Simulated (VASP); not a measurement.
# Sr2Ir (Fm-3m) in VASP: notebook

Runs on Sr2Ir. Level: PBEsol. Tasks: relaxation of cell and atoms.

Everything below comes from runs of VASP 6.6.1. Logs are shortened: lines on timing, memory, paths and dates and some standing lists are left out, and cuts for length are marked.

**1. The cell of the first run**

The structure is cubic, space group Fm-3m (No. 225). The conventional cell has a = 7.224 Å, b = 7.224 Å, c = 7.224 Å, α = 90.00°, β = 90.00°, γ = 90.00°. Within 4.1 Å of Sr (site symmetry -43m) lie 4 Ir at 3.13 Å and 6 Sr at 3.61 Å. Ir (site symmetry m-3m) has 8 Sr at 3.13 Å within 4.1 Å.

**2. Relaxation of cell and atoms, PBEsol, target pressure 5 GPa, at which the enthalpy is minimised**

INCAR

```
PREC = Accurate
ENCUT = 600
EDIFF = 1E-6
ISMEAR = 1
SIGMA = 0.1
LREAL = False
LASPH = True
NELM = 60
ALGO = Normal
ISIF = 3
LWAVE = False
LCHARG = False
GGA = PS
IBRION = 2
NSW = 80
EDIFFG = -0.02
PSTRESS = 50.0
```

KPOINTS

```
Automatic mesh
0
Gamma
  7 7 7
```

POSCAR

```
Sr2Ir
1.0
    0.0000000000      3.6122277800      3.6122277800
    3.6122277800      0.0000000000      3.6122277800
    3.6122277800      3.6122277800      0.0000000000
Sr Ir
2 1
Direct
    0.7500000000      0.7500000000      0.7500000000
    0.2500000000      0.2500000000      0.2500000000
    0.0000000000      0.0000000000      0.0000000000
```

Potentials or basis: VASP PAW PBE potentials, release 64 (Sr_sv, Ir).

Run with:

```console
cat potpaw_PBE.64/Sr_sv/POTCAR potpaw_PBE.64/Ir/POTCAR > POTCAR
mpirun -np 1 vasp_std > vasp.out
```

OUTCAR:

```text
PREC = Accurate
   ENCUT = 600
   EDIFF = 1E-6
   ISMEAR = 1
   LREAL = False
   LASPH = True
   NELM = 60
   ISIF = 3
   GGA = PS
   IBRION = 2
   NSW = 80
   EDIFFG = -0.02
   PSTRESS = 50.0

 ion  position               nearest neighbor table
   1  0.750  0.750  0.750-   3 3.13   3 3.13   3 3.13   3 3.13   2 3.61   2 3.61   2 3.61   2 3.61
                             2 3.61   2 3.61
   2  0.250  0.250  0.250-   3 3.13   3 3.13   3 3.13   3 3.13   1 3.61   1 3.61   1 3.61   1 3.61
                             1 3.61   1 3.61
   3  0.000  0.000  0.000-   1 3.13   1 3.13   1 3.13   2 3.13   2 3.13   2 3.13   1 3.13   2 3.13

  LATTYP: Found a face centered cubic cell.
 ALAT       =     7.2244555600

  Lattice vectors:

 A1 = (   0.0000000000,   3.6122277800,   3.6122277800)
 A2 = (   3.6122277800,   0.0000000000,   3.6122277800)
 A3 = (   3.6122277800,   3.6122277800,   0.0000000000)

Analysis of symmetry for initial positions (statically):
=====================================================================
 Subroutine PRICEL returns:
 Original cell was already a primitive cell.

 Routine SETGRP: Setting up the symmetry group for a
 face centered cubic supercell.

 Subroutine GETGRP returns: Found 48 space group operations
 (whereof 48 operations were pure point group operations)
 out of a pool of 48 trial point group operations.

The static configuration has the point symmetry O_h .

Analysis of symmetry for dynamics (positions and initial velocities):
=====================================================================
 Subroutine PRICEL returns:
 Original cell was already a primitive cell.

 Routine SETGRP: Setting up the symmetry group for a
 face centered cubic supercell.

 Subroutine GETGRP returns: Found 48 space group operations
 (whereof 48 operations were pure point group operations)
 out of a pool of 48 trial point group operations.

The dynamic configuration has the point symmetry O_h .

 Subroutine INISYM returns: Found 48 space group operations
 (whereof 48 operations are pure point group operations),
 and found     1 'primitive' translations

----------------------------------------------------------------------------------------

                                     Primitive cell

  volume of cell :      94.2661

  direct lattice vectors                    reciprocal lattice vectors
     0.000000000  3.612227780  3.612227780    -0.138418735  0.138418735  0.138418735
     3.612227780  0.000000000  3.612227780     0.138418735 -0.138418735  0.138418735
     3.612227780  3.612227780  0.000000000     0.138418735  0.138418735 -0.138418735

  length of vectors
     5.108461517  5.108461517  5.108461517     0.239748282  0.239748282  0.239748282

  position of ions in fractional coordinates (direct lattice)
     0.750000000  0.750000000  0.750000000
     0.250000000  0.250000000  0.250000000
     0.000000000  0.000000000  0.000000000

  ion indices of the primitive-cell ions
   primitive index   ion index
                 1           1
                 2           2
                 3           3

----------------------------------------------------------------------------------------

 KPOINTS: Automatic mesh

Automatic generation of k-mesh.
 Grid dimensions read from file:
 generate k-points for:    7    7    7

 Generating k-lattice:

  Cartesian coordinates                     Fractional coordinates (reciprocal lattice)
    -0.019774105  0.019774105  0.019774105     0.142857143  0.000000000  0.000000000
     0.019774105 -0.019774105  0.019774105     0.000000000  0.142857143  0.000000000
     0.019774105  0.019774105 -0.019774105     0.000000000  0.000000000  0.142857143

  Length of vectors
     0.034249755  0.034249755  0.034249755

  Shift w.r.t. Gamma in fractional coordinates (k-lattice)
     0.000000000  0.000000000  0.000000000

 Subroutine IBZKPT returns following result:
 ===========================================

 Found     20 irreducible k-points:

 Following reciprocal coordinates:
            Coordinates               Weight
  0.000000  0.000000  0.000000      1.000000
  0.142857  0.000000  0.000000      8.000000
  0.285714  0.000000  0.000000      8.000000
  0.428571  0.000000  0.000000      8.000000
  0.142857  0.142857  0.000000      6.000000
  0.285714  0.142857  0.000000     24.000000
[... 12 lines left out ...]
 -0.428571  0.428571  0.142857     24.000000
 -0.285714  0.428571  0.142857     24.000000
   k-points           NKPTS =     20   k-points in BZ     NKDIM =     20   number of bands    NBANDS=     18
   number of dos      NEDOS =    301   number of ions     NIONS =      3
   total plane-waves  NPLWV =  74088
   dimension x,y,z NGX =    42 NGY =   42 NGZ =   42
   dimension x,y,z NGXF=    84 NGYF=   84 NGZF=   84
   ions per type =               2   1
   NGX,Y,Z   is equivalent  to a cutoff of  13.67, 13.67, 13.67 a.u.
   NGXF,Y,Z  is equivalent  to a cutoff of  27.34, 27.34, 27.34 a.u.
 SYSTEM =  unknown system
   PREC   = accura    normal or accurate (medium, high low for compatibility)
   ISTART =      0    job   : 0-new  1-cont  2-samecut
   ICHARG =      2    charge: 1-file 2-atom 10-const
   ISPIN  =      1    spin polarized calculation?
   LNONCOLLINEAR =      F non collinear calculations
   LSORBIT =      F    spin-orbit coupling
   LASPH  =      T    aspherical Exc in radial PAW
   ENCUT  =  600.0 eV  44.10 Ry    6.64 a.u.  10.20 10.20 10.20*2*pi/ulx,y,z
   NELM   =     60;   NELMIN=  2; NELMDL= -5     # of ELM steps
   EDIFF  = 0.1E-05   stopping-criterion for ELM
   LREAL  =      F    real-space projection
   EDIFFG = -.2E-01   stopping-criterion for IOM
   NSW    =     80    number of steps for IOM
   IBRION =      2    ionic relax: 0-MD 1-quasi-New 2-CG
   NFREE  =      1    steps in history (QN), initial steepest desc. (CG)
   ISIF   =      3    stress and relaxation
   ISYM   =      2    0-nonsym 1-usesym 2-fastsym
   POTIM  = 0.5000    time-step for ionic-motion
   TEBEG  =    0.0;   TEEND  =   0.0 temperature during run
   PSTRESS=   50.0 pullay stress
   NELECT =      29.0000    total number of electrons
   NUPDOWN=      -1.0000    fix difference up-down
   EMIN   =  10.00;   EMAX   =-10.00  energy-range for DOS
   EFERMI =   0.00;   METHOD = LEGACY
   ISMEAR =     1;   SIGMA  =   0.10  broadening in eV -4-tet -1-fermi 0-gaus
   EFERMI_NEDOS =   21; number of points for ismear=-14 and -15
   IALGO  =     38    algorithm
   IMIX   =      4    mixing-type and parameters
     AMIX     =   0.40;   BMIX     =  1.00
     AMIX_MAG =   1.60;   BMIX_MAG =  1.00
  volume/ion in A,a.u.               =      31.42       212.05
  Fermi-wavevector in a.u.,A,eV,Ry     =   1.105153  2.088436 16.617652  1.221363
  Thomas-Fermi vector in A             =   2.241636
   LORBIT       =      0    0 simple, 1 ext, 2 COOP (PROOUT), +10 PAW based schemes
   GGA     = PS    functional components
   LHFCALC =     F    Hartree Fock is set to
   AEXX    =    0.0000 exact exchange contribution
   IVDW    =     0    specifies the selected vdW correction
   LEPSILON=     F    determine dielectric tensor
   LRPA    =     F    only Hartree local field effects (RPA)
 conjugate gradient relaxation of ions
 non-spin polarized calculation
 Methfessel and Paxton  Order N= 1 SIGMA  =   0.10
  energy-cutoff  :      600.00
  volume of cell :       94.27
 maximum number of plane-waves:      3166
 NGX is ok and might be reduce to    42
   NGX = 21   NGY = 21   NGZ = 21

--------------------------------------- Ionic step        1  -------------------------------------------

 number of electron      28.9999999 magnetization

 Free energy of the ion-electron system (eV)
  ---------------------------------------------------
  ext. energy  EPLUGINS =         0.00000000
  ---------------------------------------------------
  free energy    TOTEN  =       -13.54922099 eV

  energy without entropy =      -13.54676258  energy(sigma->0) =      -13.54840152

 E-fermi :   2.6752     XC(G=0):  -9.2828

 val. band max:        2.6711755320   @ k =   0.4286   0.2857   0.1429
 cond. band min:       2.6825165384   @ k =   0.2857   0.1429   0.0000
 fundamental gap:      0.0113410065
 Fermi energy:         2.6752099267

 k-point     1 :       0.0000    0.0000    0.0000
  band No.  band energies     occupation
      1     -32.2524      2.00000
      2     -32.1262      2.00000
      3     -14.5043      2.00000
      4     -14.5043      2.00000
      5     -14.5043      2.00000
      6     -14.0886      2.00000
[... 10 lines left out ...]
     17       3.3731     -0.00000
     18       5.9273      0.00000

 k-point     2 :       0.1429    0.0000    0.0000
  band No.  band energies     occupation
      1     -32.2458      2.00000
      2     -32.1324      2.00000
      3     -14.4866      2.00000
      4     -14.4855      2.00000
      5     -14.4855      2.00000
      6     -14.1226      2.00000
[... 10 lines left out ...]
     17       3.5585     -0.00000
     18       5.9481      0.00000
[... 847 lines left out ...]
  FORCE on cell =-STRESS in cart. coord.  units (eV):
  Direction    XX          YY          ZZ          XY          YZ          ZX
  --------------------------------------------------------------------------------------
  -------------------------------------------------------------------------------------
  Total        4.3221941      4.3221941      4.3221941      0.0000000      0.0000000      0.0000000
  in kB       88.6570566     88.6570566     88.6570566      0.0000000      0.0000000      0.0000000
  external PRESSURE =      38.6570566 kB  Pullay stress =      50.0000000 kB

 VOLUME and BASIS-vectors are now :
 -----------------------------------------------------------------------------
  energy-cutoff  :      600.00
  volume of cell :       78.11
      direct lattice vectors                 reciprocal lattice vectors
    -0.000000000  3.392791587  3.392791587    -0.147371269  0.147371269  0.147371269
     3.392791587  0.000000000  3.392791587     0.147371269 -0.147371269  0.147371269
     3.392791587  3.392791587 -0.000000000     0.147371269  0.147371269 -0.147371269

 POSITION                                       TOTAL-FORCE (eV/Angst)
 -----------------------------------------------------------------------------------
      5.08919      5.08919      5.08919         0.000000      0.000000      0.000000
      1.69640      1.69640      1.69640        -0.000000     -0.000000     -0.000000
      6.78558      6.78558      6.78558        -0.000000      0.000000      0.000000
 -----------------------------------------------------------------------------------
    total drift:                               -0.000000     -0.000000     -0.000000

  FREE ENERGIE OF THE ION-ELECTRON SYSTEM (eV)
  ---------------------------------------------------
  free  energy   TOTEN  =       -13.2502369422 eV

  energy  without entropy=      -13.2491225107  energy(sigma->0) =      -13.24986547

  enthalpy is  TOTEN    =       -10.8126452270 eV   P V=        2.4375917153

--------------------------------------- Ionic step        3  -------------------------------------------

 number of electron      29.0000000 magnetization

 Free energy of the ion-electron system (eV)
  ---------------------------------------------------
  ext. energy  EPLUGINS =         0.00000000
  ---------------------------------------------------
  free energy    TOTEN  =       -13.44417168 eV

  energy without entropy =      -13.44222499  energy(sigma->0) =      -13.44352278

 E-fermi :   3.4303     XC(G=0):  -9.8504

 val. band max:        3.4278714071   @ k =   0.4286   0.2857   0.1429
 cond. band min:       3.4851016682   @ k =  -0.2857   0.1429   0.0000
 fundamental gap:      0.0572302611
 Fermi energy:         3.4303492339

 k-point     1 :       0.0000    0.0000    0.0000
  band No.  band energies     occupation
      1     -31.2982      2.00000
      2     -31.0851      2.00000
      3     -13.6667      2.00000
      4     -13.6667      2.00000
      5     -13.6667      2.00000
      6     -13.0543      2.00000
[... 10 lines left out ...]
     17       3.9456     -0.00000
     18       6.9275      0.00000

 k-point     2 :       0.1429    0.0000    0.0000
  band No.  band energies     occupation
      1     -31.2870      2.00000
      2     -31.0955      2.00000
      3     -13.6399      2.00000
      4     -13.6396      2.00000
      5     -13.6396      2.00000
      6     -13.1092      2.00000
[... 10 lines left out ...]
     17       4.1797     -0.00000
     18       6.9488      0.00000
[... 381 lines left out ...]
  FORCE on cell =-STRESS in cart. coord.  units (eV):
  Direction    XX          YY          ZZ          XY          YZ          ZX
  --------------------------------------------------------------------------------------
  -------------------------------------------------------------------------------------
  Total        2.5831568      2.5831568      2.5831568      0.0000000      0.0000000     -0.0000000
  in kB       50.0805948     50.0805948     50.0805948      0.0000000      0.0000000     -0.0000000
  external PRESSURE =       0.0805948 kB  Pullay stress =      50.0000000 kB

 VOLUME and BASIS-vectors are now :
 -----------------------------------------------------------------------------
  energy-cutoff  :      600.00
  volume of cell :       82.64
      direct lattice vectors                 reciprocal lattice vectors
    -0.000000000  3.457169107  3.457169107    -0.144627001  0.144627001  0.144627001
     3.457169107  0.000000000  3.457169107     0.144627001 -0.144627001  0.144627001
     3.457169107  3.457169107 -0.000000000     0.144627001  0.144627001 -0.144627001

 POSITION                                       TOTAL-FORCE (eV/Angst)
 -----------------------------------------------------------------------------------
      5.18575      5.18575      5.18575        -0.000000     -0.000000     -0.000000
      1.72858      1.72858      1.72858         0.000000      0.000000      0.000000
      0.00000      0.00000      0.00000        -0.000000      0.000000      0.000000
 -----------------------------------------------------------------------------------
    total drift:                               -0.000000     -0.000000     -0.000000

  FREE ENERGIE OF THE ION-ELECTRON SYSTEM (eV)
  ---------------------------------------------------
  free  energy   TOTEN  =       -13.4441716797 eV

  energy  without entropy=      -13.4422249898  energy(sigma->0) =      -13.44352278

  enthalpy is  TOTEN    =       -10.8651720004 eV   P V=        2.5789996793

 reached required accuracy - stopping structural energy minimisation
```

Run time: 1.9 min. Hardware: 1 thread of Intel Xeon Platinum 8259CL at 2.50GHz (Skylake/Cascade Lake), shared host; peak memory 0.29 GiB.

Results:

* Free energy: -13.4442 eV
* Relaxed volume: 27.55 Å³/atom
* Relaxed cell: a = 4.889 Å, b = 4.889 Å, c = 4.889 Å, α = 60.00°, β = 60.00°, γ = 60.00°
* Space group after relaxing (to 0.1 Å): Fm-3m (No. 225)
* Energy change on relaxing (the run minimises the enthalpy): +35.0 meV/atom
* Ionic steps: 3
* Pressure after relaxing: 5.0 GPa
* Band gap on the k mesh: zero (an odd number of electrons rules out a gap without spin polarisation)

Step by step:
```csv
step,energy change (eV),largest force (eV/Å),pressure (GPa),volume (Å³)
1,0.0000,0.0000,-1.42,94.27
2,0.2990,0.0000,8.87,78.11
3,0.1050,0.0000,5.01,82.64
```

Final structure:
```
Sr Ir
1.0
     0.00000    3.45717    3.45717
     3.45717    0.00000    3.45717
     3.45717    3.45717    0.00000
Sr Ir
2 1
Direct
  0.75000 0.75000 0.75000
  0.25000 0.25000 0.25000
  0.00000 0.00000 0.00000
```

Levels at points of the mesh, in eV from the Fermi level:
```
           k point  band 13  band 14  band 15  band 16  band 17  band 18
(0.00, 0.00, 0.00)    -1.09    -1.09     0.52     0.52     0.52     3.50
```

Caveat: the cell is relaxed towards a set pressure, so the run minimises the enthalpy, not the energy; the PAW data sets were made with another functional, which shifts forces and pressure a little; spin-orbit coupling is left out, which moves the levels of the heavy elements.

(Part 1 of 3 ends here.)

The gap in the log of VASP goes by the Fermi energy; the results here count the filled bands.